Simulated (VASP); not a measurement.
# LaCuSeO (P4/nmm) in VASP: single point with r2SCAN+U

Aim: the single point of LaCuSeO with r2SCAN+U.

Program: VASP 6.6.1. These are calculated values, not measurements. Logs are shortened: lines on timing, memory, paths and dates and some standing lists are left out, and cuts for length are marked.

**What was measured.**

“Optimizing accuracy and efficacy in data-driven materials discovery for the solar production of hydrogen”, 2021, arxiv:2102.01154 quotes, for a bulk crystal of LaCuSeO: band gap 2.82 eV.

How close the calculation comes is told below.

## 1. The cell of the first run

The structure is tetragonal, space group P4/nmm (No. 129). Conventional cell: a = 4.063 Å, b = 4.063 Å, c = 8.789 Å, α = 90.00°, β = 90.00°, γ = 90.00°. Within 3.3 Å of Cu (site symmetry -4m2) lie 4 Se at 2.52 Å and 4 Cu at 2.87 Å. Within 3.1 Å of La (site symmetry 4mm) lie 4 O at 2.37 Å. Se (site symmetry 4mm) has 4 Cu at 2.52 Å within 3.3 Å. O (site symmetry -4m2) has 4 La at 2.37 Å and 4 O at 2.87 Å within 3.1 Å.

## 2. Single point, r2SCAN+U, collinear spin, zero start

POSCAR reads:

```
LaCuSeO
1.0
    4.0632082100      0.0000000000      0.0000000000
    0.0000000000      4.0632082100      0.0000000000
    0.0000000000      0.0000000000      8.7890385000
Cu La Se O
2 2 2 2
Direct
    0.2500000000      0.7500000000      0.5000000000
    0.7500000000      0.2500000000      0.5000000000
    0.2500000000      0.2500000000      0.1398000000
    0.7500000000      0.7500000000      0.8602000000
    0.2500000000      0.2500000000      0.6698000000
    0.7500000000      0.7500000000      0.3302000000
    0.2500000000      0.7500000000      0.0000000000
    0.7500000000      0.2500000000      0.0000000000
```

INCAR.step1 reads:

```
SYSTEM = LaCuSeO
PREC     = Accurate       ! precision mode
ENCUT    = 520            ! plane-wave cutoff, eV
ISMEAR   = 1              ! smearing method
SIGMA    = 0.0365         ! smearing width, eV
LREAL    = .False.        ! projectors in reciprocal space
LASPH    = .True.         ! aspherical terms in the spheres
NELM     = 150            ! most SCF steps
ISPIN    = 2              ! spin polarisation
MAGMOM   = 0 0 0 0 0 0 0 0 ! initial moments
LMAXMIX  = 6              ! l up to which the mixer works
LDAU     = .True.         ! DFT+U
LDAUTYPE = 2            
LDAUL    = 2 -1 -1 -1     ! shell
LDAUU    = 3.94 0 0 0     ! U, eV
LDAUJ    = 0 0 0 0      
NBANDS   = 48             ! bands
GGA      = PE             ! functional
ALGO     = Normal         ! electronic algorithm
EDIFF    = 1E-4           ! SCF threshold, eV
LWAVE    = .True.         ! write WAVECAR
LCHARG   = .False.        ! write CHGCAR
```

INCAR.step2 reads:

```
SYSTEM = LaCuSeO
PREC     = Accurate       ! precision mode
ENCUT    = 520            ! plane-wave cutoff, eV
EDIFF    = 1E-6           ! SCF threshold, eV
ISMEAR   = 1              ! smearing method
SIGMA    = 0.0365         ! smearing width, eV
LREAL    = .False.        ! projectors in reciprocal space
LASPH    = .True.         ! aspherical terms in the spheres
NELM     = 150            ! most SCF steps
ALGO     = Normal         ! electronic algorithm
ISIF     = 2              ! what is computed and relaxed
LWAVE    = .False.        ! write WAVECAR
LCHARG   = .False.        ! write CHGCAR
ISPIN    = 2              ! spin polarisation
MAGMOM   = 0 0 0 0 0 0 0 0 ! initial moments
LORBIT   = 11             ! projections on sites
LMAXMIX  = 6              ! l up to which the mixer works
LDAU     = .True.         ! DFT+U
LDAUTYPE = 2            
LDAUL    = 2 -1 -1 -1     ! shell
LDAUU    = 3.94 0 0 0     ! U, eV
LDAUJ    = 0 0 0 0      
LDAUPRINT= 1            
METAGGA  = R2SCAN         ! meta-GGA
LMIXTAU  = .True.       
NBANDS   = 48             ! bands
ISTART   = 1
```

KPOINTS reads:

```
Automatic mesh
0
Gamma
  6 6 3
  0 0 0
```

Potentials or basis: VASP PAW PBE potentials, release 64 (Cu, La, Se, O).

Run with:

```sh
$ cat potpaw_PBE.64/Cu/POTCAR potpaw_PBE.64/La/POTCAR potpaw_PBE.64/Se/POTCAR potpaw_PBE.64/O/POTCAR > POTCAR
$ cp INCAR.step1 INCAR
$ mpirun -np 1 vasp_std > vasp.out
$ cp INCAR.step2 INCAR
$ mpirun -np 1 vasp_std > vasp.out
```

OUTCAR:

```text
SYSTEM = LaCuSeO
   PREC = Accurate
   ENCUT = 520
   EDIFF = 1E-6
   ISMEAR = 1
   LREAL = .False.
   LASPH = .True.
   NELM = 150
   ISIF = 2
   ISPIN = 2
   LORBIT = 11
   METAGGA = R2SCAN
   ISTART = 1

 ion  position               nearest neighbor table
   1  0.250  0.750  0.500-   5 2.52   6 2.52   5 2.52   6 2.52
   2  0.750  0.250  0.500-   5 2.52   6 2.52   6 2.52   5 2.52
   3  0.250  0.250  0.140-   7 2.37   8 2.37   7 2.37   8 2.37
   4  0.750  0.750  0.860-   7 2.37   8 2.37   8 2.37   7 2.37
   5  0.250  0.250  0.670-   1 2.52   2 2.52   1 2.52   2 2.52
   6  0.750  0.750  0.330-   1 2.52   2 2.52   2 2.52   1 2.52
   7  0.250  0.750  0.000-   3 2.37   4 2.37   3 2.37   4 2.37
   8  0.750  0.250  0.000-   3 2.37   4 2.37   4 2.37   3 2.37

  LATTYP: Found a simple tetragonal cell.
 ALAT       =     4.0632082100
 C/A-ratio  =     2.1630785443

  Lattice vectors:

 A1 = (   4.0632082100,   0.0000000000,   0.0000000000)
 A2 = (   0.0000000000,   4.0632082100,   0.0000000000)
 A3 = (   0.0000000000,   0.0000000000,   8.7890385000)

Analysis of symmetry for initial positions (statically):
=====================================================================
 Subroutine PRICEL returns:
 Original cell was already a primitive cell.

 Routine SETGRP: Setting up the symmetry group for a
 simple tetragonal supercell.

 Subroutine GETGRP returns: Found 16 space group operations
 (whereof  4 operations were pure point group operations)
 out of a pool of 16 trial point group operations.

The static configuration has the point symmetry C_2h.
 The point group associated with its full space group is D_4h.

Analysis of symmetry for dynamics (positions and initial velocities):
=====================================================================
 Subroutine PRICEL returns:
 Original cell was already a primitive cell.

 Routine SETGRP: Setting up the symmetry group for a
 simple tetragonal supercell.

 Subroutine GETGRP returns: Found 16 space group operations
 (whereof  4 operations were pure point group operations)
 out of a pool of 16 trial point group operations.

The dynamic configuration has the point symmetry C_2h.
 The point group associated with its full space group is D_4h.

Analysis of structural, dynamic, and magnetic symmetry:
=====================================================================
 Subroutine PRICEL returns:
 Original cell was already a primitive cell.

 Routine SETGRP: Setting up the symmetry group for a
 simple tetragonal supercell.

 Subroutine GETGRP returns: Found 16 space group operations
 (whereof  4 operations were pure point group operations)
 out of a pool of 16 trial point group operations.

The overall configuration has the point symmetry C_2h.
 The point group associated with its full space group is D_4h.

 Subroutine INISYM returns: Found 16 space group operations
 (whereof  4 operations are pure point group operations),
 and found     1 'primitive' translations

----------------------------------------------------------------------------------------

[... 169 lines left out ...]
  o =  0.9457  v =  0.0000  0.0000  0.0000  0.0000  0.0000  0.0000 -0.0000  0.0000  0.0000  1.0000      0.0000  0.0000  0.0000  0.0000  0.0000  0.0000  0.0000  0.0000  0.0000  0.0000
  o =  0.9457  v =  0.0000 -0.0000  0.0000 -0.0000  1.0000  0.0000  0.0000  0.0000  0.0000  0.0000      0.0000  0.0000  0.0000  0.0000  0.0000  0.0000  0.0000  0.0000  0.0000  0.0000
  o =  0.9466  v =  0.0000 -0.0000 -1.0000 -0.0000  0.0000  0.0000  0.0000  0.0000  0.0000  0.0000      0.0000  0.0000  0.0000  0.0000  0.0000  0.0000  0.0000  0.0000  0.0000  0.0000
  o =  0.9466  v =  0.0000  0.0000  0.0000  0.0000  0.0000  0.0000 -0.0000 -1.0000  0.0000  0.0000      0.0000  0.0000  0.0000  0.0000  0.0000  0.0000  0.0000  0.0000  0.0000  0.0000
  o =  0.9474  v =  1.0000  0.0000  0.0000  0.0000  0.0000  0.0000  0.0000  0.0000  0.0000  0.0000      0.0000  0.0000  0.0000  0.0000  0.0000  0.0000  0.0000  0.0000  0.0000  0.0000
  o =  0.9474  v =  0.0000  0.0000  0.0000  0.0000  0.0000  1.0000  0.0000  0.0000  0.0000  0.0000      0.0000  0.0000  0.0000  0.0000  0.0000  0.0000  0.0000  0.0000  0.0000  0.0000

atom =   2  type =  1  l = 2

 onsite density matrix

spin component  1

  0.9474  0.0000 -0.0000 -0.0000 -0.0000
  0.0000  0.9456 -0.0000 -0.0000 -0.0000
 -0.0000 -0.0000  0.9466 -0.0000 -0.0000
 -0.0000 -0.0000 -0.0000  0.9456  0.0000
 -0.0000 -0.0000 -0.0000  0.0000  0.9457

spin component  2

  0.9474  0.0000 -0.0000 -0.0000 -0.0000
  0.0000  0.9456 -0.0000 -0.0000 -0.0000
 -0.0000 -0.0000  0.9466 -0.0000 -0.0000
 -0.0000 -0.0000 -0.0000  0.9456  0.0000
 -0.0000 -0.0000 -0.0000  0.0000  0.9457

 occupancies and eigenvectors

  o =  0.9456  v =  0.0000  0.7039  0.0000  0.7103  0.0000  0.0000  0.0000  0.0000  0.0000  0.0000      0.0000  0.0000  0.0000  0.0000  0.0000  0.0000  0.0000  0.0000  0.0000  0.0000
  o =  0.9456  v =  0.0000 -0.7103 -0.0000  0.7039  0.0000  0.0000  0.0000  0.0000  0.0000  0.0000      0.0000  0.0000  0.0000  0.0000  0.0000  0.0000  0.0000  0.0000  0.0000  0.0000
  o =  0.9456  v =  0.0000  0.0000  0.0000  0.0000  0.0000  0.0000 -0.8365 -0.0000  0.5480  0.0000      0.0000  0.0000  0.0000  0.0000  0.0000  0.0000  0.0000  0.0000  0.0000  0.0000
  o =  0.9456  v =  0.0000  0.0000  0.0000  0.0000  0.0000  0.0000  0.5480  0.0000  0.8365  0.0000      0.0000  0.0000  0.0000  0.0000  0.0000  0.0000  0.0000  0.0000  0.0000  0.0000
  o =  0.9457  v =  0.0000  0.0000  0.0000  0.0000  0.0000  0.0000  0.0000 -0.0000 -0.0000  1.0000      0.0000  0.0000  0.0000  0.0000  0.0000  0.0000  0.0000  0.0000  0.0000  0.0000
  o =  0.9457  v =  0.0000 -0.0000  0.0000 -0.0000  1.0000  0.0000  0.0000  0.0000  0.0000  0.0000      0.0000  0.0000  0.0000  0.0000  0.0000  0.0000  0.0000  0.0000  0.0000  0.0000
  o =  0.9466  v =  0.0000  0.0000 -1.0000 -0.0000  0.0000  0.0000  0.0000  0.0000  0.0000  0.0000      0.0000  0.0000  0.0000  0.0000  0.0000  0.0000  0.0000  0.0000  0.0000  0.0000
  o =  0.9466  v =  0.0000  0.0000  0.0000  0.0000  0.0000  0.0000  0.0000 -1.0000 -0.0000 -0.0000      0.0000  0.0000  0.0000  0.0000  0.0000  0.0000  0.0000  0.0000  0.0000  0.0000
  o =  0.9474  v =  1.0000  0.0000  0.0000  0.0000  0.0000  0.0000  0.0000  0.0000  0.0000  0.0000      0.0000  0.0000  0.0000  0.0000  0.0000  0.0000  0.0000  0.0000  0.0000  0.0000
  o =  0.9474  v =  0.0000  0.0000  0.0000  0.0000  0.0000  1.0000  0.0000  0.0000  0.0000  0.0000      0.0000  0.0000  0.0000  0.0000  0.0000  0.0000  0.0000  0.0000  0.0000  0.0000

 number of electron      67.9999961 magnetization       0.0000007

 Free energy of the ion-electron system (eV)
  ---------------------------------------------------
  ext. energy  EPLUGINS =         0.00000000
  ---------------------------------------------------
  free energy    TOTEN  =      -137.46490635 eV

  energy without entropy =     -137.46494563  energy(sigma->0) =     -137.46491944

 E-fermi :   6.5506     XC(G=0): -11.1206

 val. band max:        6.5199238004   @ k =   0.0000   0.0000   0.0000
 cond. band min:       8.7356701659   @ k =   0.0000   0.0000   0.0000
 fundamental gap:      2.2157463655
 Fermi energy:         6.5506425781

 spin component 1

 k-point     1 :       0.0000    0.0000    0.0000
  band No.  band energies     occupation
      1     -26.2864      1.00000
      2     -26.0616      1.00000
      3     -13.3530      1.00000
      4     -12.1264      1.00000
      5      -9.6841      1.00000
      6      -9.6841      1.00000
[... 969 lines left out ...]
     45      10.6289      0.00000
     46      10.6289      0.00000
 Fermi energy:         6.5506425781

 spin component 2

 k-point     1 :       0.0000    0.0000    0.0000
  band No.  band energies     occupation
      1     -26.2864      1.00000
      2     -26.0615      1.00000
      3     -13.3530      1.00000
      4     -12.1265      1.00000
      5      -9.6842      1.00000
      6      -9.6842      1.00000
[... 969 lines left out ...]
     45      10.6291      0.00000
     46      10.6291      0.00000
 [bands above 46 left out]

------------------------ aborting loop because EDIFF is reached ----------------------------------------

  FORCE on cell =-STRESS in cart. coord.  units (eV):
  Direction    XX          YY          ZZ          XY          YZ          ZX
  --------------------------------------------------------------------------------------
  -------------------------------------------------------------------------------------
  Total       -0.1967467     -0.1967467      0.2266111      0.0000000      0.0000000      0.0000000
  in kB       -2.1723939     -2.1723939      2.5021440      0.0000000      0.0000000      0.0000000
  external PRESSURE =      -0.6142146 kB  Pullay stress =       0.0000000 kB

 VOLUME and BASIS-vectors are now :
 -----------------------------------------------------------------------------
  energy-cutoff  :      520.00
  volume of cell :      145.10
      direct lattice vectors                 reciprocal lattice vectors
     4.063208210  0.000000000  0.000000000     0.246110942  0.000000000  0.000000000
     0.000000000  4.063208210  0.000000000     0.000000000  0.246110942  0.000000000
     0.000000000  0.000000000  8.789038500     0.000000000  0.000000000  0.113778088

 POSITION                                       TOTAL-FORCE (eV/Angst)
 -----------------------------------------------------------------------------------
      1.01580      3.04741      4.39452        -0.000000      0.000000      0.000000
      3.04741      1.01580      4.39452         0.000000     -0.000000      0.000000
      1.01580      1.01580      1.22871         0.000000      0.000000     -0.046925
      3.04741      3.04741      7.56033        -0.000000     -0.000000      0.046925
      1.01580      1.01580      5.88690         0.000000     -0.000000     -0.180208
      3.04741      3.04741      2.90214         0.000000     -0.000000      0.180208
      1.01580      3.04741      0.00000         0.000000     -0.000000     -0.000000
      3.04741      1.01580      0.00000         0.000000     -0.000000      0.000000
 -----------------------------------------------------------------------------------
    total drift:                                0.000000      0.000000      0.000000

  FREE ENERGIE OF THE ION-ELECTRON SYSTEM (eV)
  ---------------------------------------------------
  free  energy   TOTEN  =      -137.4649063529 eV

  energy  without entropy=     -137.4649456281  energy(sigma->0) =     -137.46491944

 total charge

# of ion       s       p       d       f       tot
--------------------------------------------------
    1        0.312   0.296   9.440   0.000  10.048
    2        0.312   0.296   9.440   0.000  10.048
    3        1.993   5.704   0.620   0.223   8.541
    4        1.993   5.704   0.620   0.223   8.541
    5        1.426   2.473   0.038   0.000   3.937
    6        1.426   2.473   0.038   0.000   3.937
    7        1.573   3.497   0.000   0.000   5.071
    8        1.573   3.497   0.000   0.000   5.071
--------------------------------------------------
tot         10.609  23.941  20.196   0.446  55.192

 magnetization (x)

# of ion       s       p       d       f       tot
--------------------------------------------------
    1        0.000  -0.000  -0.000   0.000  -0.000
    2        0.000  -0.000  -0.000   0.000  -0.000
    3        0.000  -0.000   0.000   0.000   0.000
    4        0.000  -0.000   0.000   0.000   0.000
    5       -0.000  -0.000   0.000   0.000  -0.000
    6       -0.000  -0.000   0.000   0.000  -0.000
    7       -0.000  -0.000   0.000   0.000  -0.000
    8       -0.000  -0.000   0.000   0.000  -0.000
--------------------------------------------------
tot          0.000  -0.000   0.000   0.000  -0.000
```

Wall time 27 min (1 thread of Intel Xeon 6975P-C, shared host); peak memory 0.48 GiB.

Results:

* Free energy: -137.4649 eV
* Pressure: -0.1 GPa
* Largest force: 0.180 eV/Å
* Band gap on the k mesh: 2.22 eV, direct
* Net moment: 0.00 μB per cell
* Valence electrons inside the program's atomic spheres: Cu 10.05; La 8.54; Se 3.94; O 5.07

Forces in eV/Å, atoms in the order of the input:
```
Cu   0.000  0.000  0.000
Cu   0.000  0.000  0.000
La   0.000  0.000 -0.047
La   0.000  0.000  0.047
Se   0.000  0.000 -0.180
Se   0.000  0.000  0.180
O    0.000  0.000  0.000
O    0.000  0.000  0.000
```

Stress tensor (GPa, compression positive):
```
-0.22  0.00  0.00
 0.00 -0.22  0.00
 0.00  0.00  0.25
```

Levels at points of the mesh, in eV from the valence-band top:
Spin up:
```
           k point  band 32  band 33  band 34  band 35  band 36  band 37
(0.00, 0.00, 0.00)    -0.37     0.00     0.00     2.22     2.47     2.66
(0.50, 0.00, 0.00)    -0.96    -0.77    -0.77     2.80     2.80     3.11
(0.50, 0.50, 0.00)    -2.25    -1.64    -1.64     2.97     2.97     3.46
```
Spin down:
| k point | band 31 | band 32 | band 33 | band 34 | band 35 | band 36 | band 37 | band 38 |
| --- | --- | --- | --- | --- | --- | --- | --- | --- |
| (0.00, 0.00, 0.00) | -1.73 | -0.37 | 0.00 | 0.00 | 2.22 | 2.47 | 2.66 | 2.92 |
| (0.50, 0.00, 0.00) | -0.96 | -0.96 | -0.77 | -0.77 | 2.80 | 2.80 | 3.11 | 3.11 |
| (0.50, 0.50, 0.00) | -2.25 | -2.25 | -1.64 | -1.64 | 2.97 | 2.97 | 3.46 | 3.46 |

Eigenvalues of the final occupation matrices:
| site | spin | trace | eigenvalues |
| --- | --- | --- | --- |
| site 1 d | 1 | 4.73 | 0.95 0.95 0.95 0.95 0.95 |
| site 1 d | 2 | 4.73 | 0.95 0.95 0.95 0.95 0.95 |
| site 2 d | 1 | 4.73 | 0.95 0.95 0.95 0.95 0.95 |
| site 2 d | 2 | 4.73 | 0.95 0.95 0.95 0.95 0.95 |

Caveat: the PAW data sets were made with another functional, which shifts forces and pressure a little; spin-orbit coupling is left out, which moves the levels of the heavy elements.

## 3. How close it comes

Step 2. Measured gap of LaCuSeO: 2.82 eV (quoted in “Optimizing accuracy and efficacy in data-driven materials discovery for the solar production of hydrogen”, 2021, arxiv:2102.01154). This calculation gives 2.22 eV (-0.60 eV). Spin-orbit coupling on La, Se is left out. The value is that of r2SCAN+U on a finite k mesh, which can miss the band edges, without temperature or zero-point motion.
